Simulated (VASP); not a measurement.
# Be12V (I4/mmm) in VASP: single point with PBE

Aim: the single point of Be12V with PBE.

Everything below comes from runs of VASP 6.6.1. Logs are shortened: lines on timing, memory, paths and dates and some standing lists are left out, and cuts for length are marked.

### Step 1. The cell of the first run

It takes space group I4/mmm (No. 139, tetragonal). Conventional cell: a = 7.220 Å, b = 7.220 Å, c = 4.145 Å, α = 90.00°, β = 90.00°, γ = 90.00°. Within 2.8 Å of Be (site symmetry m2m) lie 10 Be at 2.10 to 2.35 Å and 2 V at 2.58 Å. Within 2.9 Å of Be (site symmetry m2m) lie 13 Be at 2.19 to 2.59 Å and 1 V at 2.52 Å. Be (site symmetry 2/m) has 10 Be at 2.07 to 2.20 Å and 2 V at 2.76 Å within 2.8 Å. V (site symmetry 4/mmm) has 20 Be at 2.52 to 2.76 Å within 3.3 Å.

### Step 2. Single point, PBE, collinear spin, ferromagnetic start

Contents of INCAR:

```
PREC     = Accurate       # precision mode
ENCUT    = 520            # plane-wave cutoff, eV
EDIFF    = 1E-6           # SCF threshold, eV
ISMEAR   = 0              # smearing method
SIGMA    = 0.1            # smearing width, eV
LREAL    = False          # projectors in reciprocal space
LASPH    = True           # aspherical terms in the spheres
NELM     = 150            # most SCF steps
ALGO     = Normal         # electronic algorithm
ISIF     = 2              # what is computed and relaxed
LWAVE    = False          # write WAVECAR
LCHARG   = True           # write CHGCAR
ISPIN    = 2              # spin polarisation
MAGMOM   = 0 0 0 0 0 0 0 0 0 0 0 0 2 # initial moments
LORBIT   = 11             # projections on sites
LMAXMIX  = 4              # l up to which the mixer works
GGA      = PE             # functional
LELF     = True           # ELF
LVHAR    = True         
NBANDS   = 34             # bands
```

Contents of KPOINTS:

```
Automatic mesh
0
Gamma
  6 6 6
```

Contents of POSCAR:

```
Be12V
1.0
   -3.6101927800      3.6101927800      2.0726301700
    3.6101927800     -3.6101927800      2.0726301700
    3.6101927800      3.6101927800     -2.0726301700
Be V
12 1
Direct
    0.2878001300      0.5000000000      0.7878001300
    0.0000000000      0.6515139900      0.6515139900
    0.3484859800      0.0000000000      0.3484859800
    0.6515139900      0.0000000000      0.6515139900
    0.5000000000      0.2878001300      0.7878001300
    0.0000000000      0.5000000000      0.0000000000
    0.7121998700      0.5000000000      0.2121998700
    0.0000000000      0.3484859800      0.3484859800
    0.5000000000      0.7121998700      0.2121998700
    0.5000000000      0.5000000000      0.5000000000
    0.0000000000      0.0000000000      0.5000000000
    0.5000000000      0.0000000000      0.0000000000
    0.0000000000      0.0000000000      0.0000000000
```

Potentials or basis: VASP PAW PBE potentials, release 64 (Be, V_sv).

Launch:

```bash
$ cat potpaw_PBE.64/Be/POTCAR potpaw_PBE.64/V_sv/POTCAR > POTCAR
$ mpirun -np 1 vasp_std > vasp.out
```

OUTCAR:

```text
PREC = Accurate
   ENCUT = 520
   EDIFF = 1E-6
   ISMEAR = 0
   LREAL = False
   LASPH = True
   NELM = 150
   ISIF = 2
   ISPIN = 2
   LORBIT = 11
   GGA = PE

 ion  position               nearest neighbor table
   1  0.288  0.500  0.788-   6 2.10  10 2.10  12 2.10  11 2.10   9 2.17   5 2.17   4 2.29   4 2.29
                             2 2.35   8 2.35  13 2.58  13 2.58
   2  0.000  0.652  0.652-   8 2.19   6 2.20  11 2.20  12 2.20  10 2.20   5 2.29   5 2.29   7 2.35
                             1 2.35  13 2.52
   3  0.348  0.000  0.348-   4 2.19  10 2.20  11 2.20  12 2.20   6 2.20   7 2.29   7 2.29   9 2.35
                             5 2.35  13 2.52
   4  0.652  0.000  0.652-   3 2.19   6 2.20  11 2.20  12 2.20  10 2.20   1 2.29   1 2.29   5 2.35
                             9 2.35  13 2.52
   5  0.500  0.288  0.788-   6 2.10  10 2.10  12 2.10  11 2.10   7 2.17   1 2.17   2 2.29   2 2.29
                             4 2.35   3 2.35  13 2.58  13 2.58
   6  0.000  0.500  0.000-  12 2.07  12 2.07   9 2.10   1 2.10   5 2.10   7 2.10   3 2.20   8 2.20
                             2 2.20   4 2.20
   7  0.712  0.500  0.212-   6 2.10  10 2.10  11 2.10  12 2.10   9 2.17   5 2.17   3 2.29   3 2.29
                             2 2.35   8 2.35  13 2.58  13 2.58
   8  0.000  0.348  0.348-   2 2.19   6 2.20  10 2.20  11 2.20  12 2.20   9 2.29   9 2.29   7 2.35
                             1 2.35  13 2.52
   9  0.500  0.712  0.212-  10 2.10  11 2.10  12 2.10   6 2.10   1 2.17   7 2.17   8 2.29   8 2.29
                             4 2.35   3 2.35  13 2.58  13 2.58
  10  0.500  0.500  0.500-  11 2.07  11 2.07   7 2.10   9 2.10   1 2.10   5 2.10   8 2.20   3 2.20
                             4 2.20   2 2.20
  11  0.000  0.000  0.500-  10 2.07  10 2.07   1 2.10   7 2.10   9 2.10   5 2.10   3 2.20   8 2.20
                             2 2.20   4 2.20
  12  0.500  0.000  0.000-   6 2.07   6 2.07   7 2.10   9 2.10   1 2.10   5 2.10   8 2.20   3 2.20
                             2 2.20   4 2.20
  13  0.000  0.000  0.000-   3 2.52   8 2.52   4 2.52   2 2.52   9 2.58   1 2.58   5 2.58   7 2.58
                             7 2.58   9 2.58   1 2.58   5 2.58

  LATTYP: Found a body centered tetragonal cell.
 ALAT       =     7.2203855600
 C/A-ratio  =     0.5741051230

  Lattice vectors:

 A1 = (  -3.6101927800,   3.6101927800,   2.0726301700)
 A2 = (   3.6101927800,  -3.6101927800,   2.0726301700)
 A3 = (   3.6101927800,   3.6101927800,  -2.0726301700)

Analysis of symmetry for initial positions (statically):
=====================================================================
 Subroutine PRICEL returns:
 Original cell was already a primitive cell.

 Routine SETGRP: Setting up the symmetry group for a
 body centered tetragonal supercell.

 Subroutine GETGRP returns: Found 16 space group operations
 (whereof 16 operations were pure point group operations)
 out of a pool of 16 trial point group operations.

The static configuration has the point symmetry D_4h.

Analysis of symmetry for dynamics (positions and initial velocities):
=====================================================================
 Subroutine PRICEL returns:
 Original cell was already a primitive cell.

 Routine SETGRP: Setting up the symmetry group for a
 body centered tetragonal supercell.

 Subroutine GETGRP returns: Found 16 space group operations
 (whereof 16 operations were pure point group operations)
 out of a pool of 16 trial point group operations.

The dynamic configuration has the point symmetry D_4h.

Analysis of structural, dynamic, and magnetic symmetry:
=====================================================================
 Subroutine PRICEL returns:
 Original cell was already a primitive cell.

 Routine SETGRP: Setting up the symmetry group for a
 body centered tetragonal supercell.

 Subroutine GETGRP returns: Found 16 space group operations
 (whereof 16 operations were pure point group operations)
 out of a pool of 16 trial point group operations.

The overall configuration has the point symmetry D_4h.

 Subroutine INISYM returns: Found 16 space group operations
 (whereof 16 operations are pure point group operations),
 and found     1 'primitive' translations

----------------------------------------------------------------------------------------

                                     Primitive cell

  volume of cell :     108.0544

  direct lattice vectors                    reciprocal lattice vectors
    -3.610192780  3.610192780  2.072630170     0.000000000  0.138496759  0.241239372
     3.610192780 -3.610192780  2.072630170     0.138496759  0.000000000  0.241239372
     3.610192780  3.610192780 -2.072630170     0.138496759  0.138496759  0.000000000

  length of vectors
     5.510243156  5.510243156  5.510243156     0.278168630  0.278168630  0.195863995

  position of ions in fractional coordinates (direct lattice)
[... 94 lines left out ...]
   ICHARG =      2    charge: 1-file 2-atom 10-const
   ISPIN  =      2    spin polarized calculation?
   LNONCOLLINEAR =      F non collinear calculations
   LSORBIT =      F    spin-orbit coupling
   LASPH  =      T    aspherical Exc in radial PAW
   ENCUT  =  520.0 eV  38.22 Ry    6.18 a.u.  10.25 10.25 10.25*2*pi/ulx,y,z
   NELM   =    150;   NELMIN=  2; NELMDL= -5     # of ELM steps
   EDIFF  = 0.1E-05   stopping-criterion for ELM
   LREAL  =      F    real-space projection
   EDIFFG = 0.1E-04   stopping-criterion for IOM
   NSW    =      0    number of steps for IOM
   IBRION =     -1    ionic relax: 0-MD 1-quasi-New 2-CG
   NFREE  =      0    steps in history (QN), initial steepest desc. (CG)
   ISIF   =      2    stress and relaxation
   ISYM   =      2    0-nonsym 1-usesym 2-fastsym
   POTIM  = 0.5000    time-step for ionic-motion
   TEBEG  =    0.0;   TEEND  =   0.0 temperature during run
   PSTRESS=    0.0 pullay stress
   NELECT =      37.0000    total number of electrons
   NUPDOWN=      -1.0000    fix difference up-down
   EMIN   =  10.00;   EMAX   =-10.00  energy-range for DOS
   EFERMI =   0.00;   METHOD = LEGACY
   ISMEAR =     0;   SIGMA  =   0.10  broadening in eV -4-tet -1-fermi 0-gaus
   EFERMI_NEDOS =   21; number of points for ismear=-14 and -15
   IALGO  =     38    algorithm
   IMIX   =      4    mixing-type and parameters
     AMIX     =   0.40;   BMIX     =  1.00
     AMIX_MAG =   1.60;   BMIX_MAG =  1.00
  volume/ion in A,a.u.               =       8.31        56.09
  Fermi-wavevector in a.u.,A,eV,Ry     =   1.145323  2.164346 17.847634  1.311764
  Thomas-Fermi vector in A             =   2.282012
   LORBIT       =     11    0 simple, 1 ext, 2 COOP (PROOUT), +10 PAW based schemes
   GGA     = PE    functional components
   LHFCALC =     F    Hartree Fock is set to
   AEXX    =    0.0000 exact exchange contribution
   IVDW    =     0    specifies the selected vdW correction
   LEPSILON=     F    determine dielectric tensor
   LRPA    =     F    only Hartree local field effects (RPA)
 spin polarized calculation
 Gauss-broadening in eV      SIGMA  =   0.10
  energy-cutoff  :      520.00
  volume of cell :      108.05
 maximum number of plane-waves:      2940
 NGX is ok and might be reduce to    42
   NGX = 21   NGY = 21   NGZ = 21

 number of electron      37.0000006 magnetization      -0.0104314

 number of electron      37.0000006 magnetization       0.0026541

 Free energy of the ion-electron system (eV)
  ---------------------------------------------------
  ext. energy  EPLUGINS =         0.00000000
  ---------------------------------------------------
  free energy    TOTEN  =       -55.49511254 eV

  energy without entropy =      -55.47339991  energy(sigma->0) =      -55.48425622

 E-fermi :   6.8352     XC(G=0): -10.8910

 val. band max:        6.8126136235   @ k =   0.5000   0.1667  -0.0000
 cond. band min:       6.8420746479   @ k =  -0.3333   0.5000   0.1667
 fundamental gap:      0.0294610244
 Fermi energy:         6.8351726881

 spin component 1

 k-point     1 :       0.0000    0.0000    0.0000
  band No.  band energies     occupation
      1     -57.2931      1.00000
      2     -31.1781      1.00000
      3     -31.1781      1.00000
      4     -31.0434      1.00000
      5      -3.5664      1.00000
      6      -0.0294      1.00000
[... 781 lines left out ...]
     29      12.5359      0.00000
     30      12.6960      0.00000

 [... further k-points ...]

 spin component 2

 k-point     1 :       0.0000    0.0000    0.0000
  band No.  band energies     occupation
      1     -57.2909      1.00000
      2     -31.1764      1.00000
      3     -31.1764      1.00000
      4     -31.0404      1.00000
      5      -3.5664      1.00000
      6      -0.0293      1.00000
[... 781 lines left out ...]
     29      12.5363      0.00000
     30      12.6962      0.00000

 [... further k-points ...]

 [bands above 30 left out]

------------------------ aborting loop because EDIFF is reached ----------------------------------------

  FORCE on cell =-STRESS in cart. coord.  units (eV):
  Direction    XX          YY          ZZ          XY          YZ          ZX
  --------------------------------------------------------------------------------------
  -------------------------------------------------------------------------------------
  Total       -0.0956232     -0.0956232     -0.0271976      0.0000000      0.0000000      0.0000000
  in kB       -1.4178539     -1.4178539     -0.4032718      0.0000000      0.0000000      0.0000000
  external PRESSURE =      -1.0796598 kB  Pullay stress =       0.0000000 kB

 VOLUME and BASIS-vectors are now :
 -----------------------------------------------------------------------------
  energy-cutoff  :      520.00
  volume of cell :      108.05
      direct lattice vectors                 reciprocal lattice vectors
    -3.610192780  3.610192780  2.072630170     0.000000000  0.138496759  0.241239372
     3.610192780 -3.610192780  2.072630170     0.138496759  0.000000000  0.241239372
     3.610192780  3.610192780 -2.072630170     0.138496759  0.138496759  0.000000000

 POSITION                                       TOTAL-FORCE (eV/Angst)
 -----------------------------------------------------------------------------------
      3.61019      2.07803      0.00000        -0.000000      0.023781      0.000000
      4.70418      0.00000      0.00000        -0.020206      0.000000      0.000000
      0.00000      2.51620      0.00000        -0.000000      0.020206     -0.000000
      0.00000      4.70418      0.00000        -0.000000     -0.020206      0.000000
      2.07803      3.61019      0.00000         0.023781      0.000000      0.000000
      1.80510     -1.80510      1.03632        -0.000000      0.000000     -0.000000
      0.00000      1.53216      2.07263        -0.000000     -0.023781     -0.000000
      2.51620      0.00000      0.00000         0.020206     -0.000000     -0.000000
      1.53216      0.00000      2.07263        -0.023781     -0.000000     -0.000000
      1.80510      1.80510      1.03632        -0.000000      0.000000      0.000000
      1.80510      1.80510     -1.03632        -0.000000      0.000000     -0.000000
     -1.80510      1.80510      1.03632        -0.000000      0.000000      0.000000
      0.00000      0.00000      0.00000        -0.000000      0.000000     -0.000000
 -----------------------------------------------------------------------------------
    total drift:                               -0.000009     -0.000009      0.000000

  FREE ENERGIE OF THE ION-ELECTRON SYSTEM (eV)
  ---------------------------------------------------
  free  energy   TOTEN  =       -55.4951125418 eV

  energy  without entropy=      -55.4733999063  energy(sigma->0) =      -55.48425622

 total charge

# of ion       s       p       d       tot
------------------------------------------
    1        0.433   0.796   0.000   1.229
    2        0.402   0.706   0.000   1.109
    3        0.402   0.706   0.000   1.109
    4        0.402   0.706   0.000   1.109
    5        0.433   0.796   0.000   1.229
    6        0.447   0.860   0.000   1.307
    7        0.433   0.796   0.000   1.229
    8        0.402   0.706   0.000   1.109
    9        0.433   0.796   0.000   1.229
   10        0.447   0.860   0.000   1.307
   11        0.447   0.860   0.000   1.307
   12        0.447   0.860   0.000   1.307
   13        2.217   6.193   3.040  11.449
--------------------------------------------------
tot          7.348  15.642   3.040  26.030

 magnetization (x)

# of ion       s       p       d       tot
------------------------------------------
    1       -0.000   0.000   0.000   0.000
    2        0.000  -0.000   0.000  -0.000
    3        0.000  -0.000   0.000  -0.000
    4        0.000  -0.000   0.000  -0.000
    5       -0.000   0.000   0.000   0.000
    6       -0.000   0.000   0.000   0.000
    7       -0.000   0.000   0.000   0.000
    8        0.000  -0.000   0.000  -0.000
    9       -0.000   0.000   0.000   0.000
   10       -0.000   0.000   0.000   0.000
   11       -0.000   0.000   0.000   0.000
   12       -0.000   0.000   0.000   0.000
   13        0.000   0.000   0.003   0.003
--------------------------------------------------
tot          0.000   0.000   0.003   0.003
```

Run time: 4.3 min. Hardware: 1 thread of AMD EPYC 9R14 (Zen 4), shared host; peak memory 0.37 GiB.

What came out:

- Free energy: -55.4951 eV
- Pressure: -0.1 GPa
- Largest force: 0.024 eV/Å
- Net moment: 0.00 μB per cell
- Valence electrons inside the program's atomic spheres: Be 1.23, 1.11, 1.31 (each value once); V 11.45

Forces on the atoms (eV/Å):
```
Be   0.000  0.024  0.000
Be  -0.020  0.000  0.000
Be   0.000  0.020  0.000
Be   0.000 -0.020  0.000
Be   0.024  0.000  0.000
Be   0.000  0.000  0.000
Be   0.000 -0.024  0.000
Be   0.020  0.000  0.000
Be  -0.024  0.000  0.000
Be   0.000  0.000  0.000
Be   0.000  0.000  0.000
Be   0.000  0.000  0.000
V    0.000  0.000  0.000
```

Stress tensor (GPa, compression positive):
```
-0.14  0.00  0.00
 0.00 -0.14  0.00
 0.00  0.00 -0.04
```

Levels at points of the mesh, in eV from the Fermi level:
Spin up:
```
           k point  band 17  band 18  band 19  band 20  band 21  band 22
(0.00, 0.00, 0.00)    -2.10    -1.94    -1.49     0.04     0.91     2.06
(0.50, 0.00, 0.00)    -1.86    -0.04     0.05     0.63     0.68     2.18
(0.50, 0.50, 0.00)    -1.07    -0.29     0.14     0.38     0.66     0.71
(0.50, 0.50, 0.50)    -1.47     0.91     0.91     1.71     1.71     2.49
```
Spin down:
```
           k point  band 16  band 17  band 18  band 19  band 20  band 21  band 22  band 23
(0.00, 0.00, 0.00)    -2.30    -2.10    -1.94    -1.49     0.04     0.91     2.06     2.06
(0.50, 0.00, 0.00)    -1.95    -1.86    -0.04     0.05     0.63     0.68     2.18     2.46
(0.50, 0.50, 0.00)    -1.51    -1.07    -0.28     0.14     0.38     0.66     0.71     3.06
(0.50, 0.50, 0.50)    -1.61    -1.47     0.91     0.91     1.71     1.71     2.49     2.75
```

Caveat: the moments typed at the start vanished in this run.
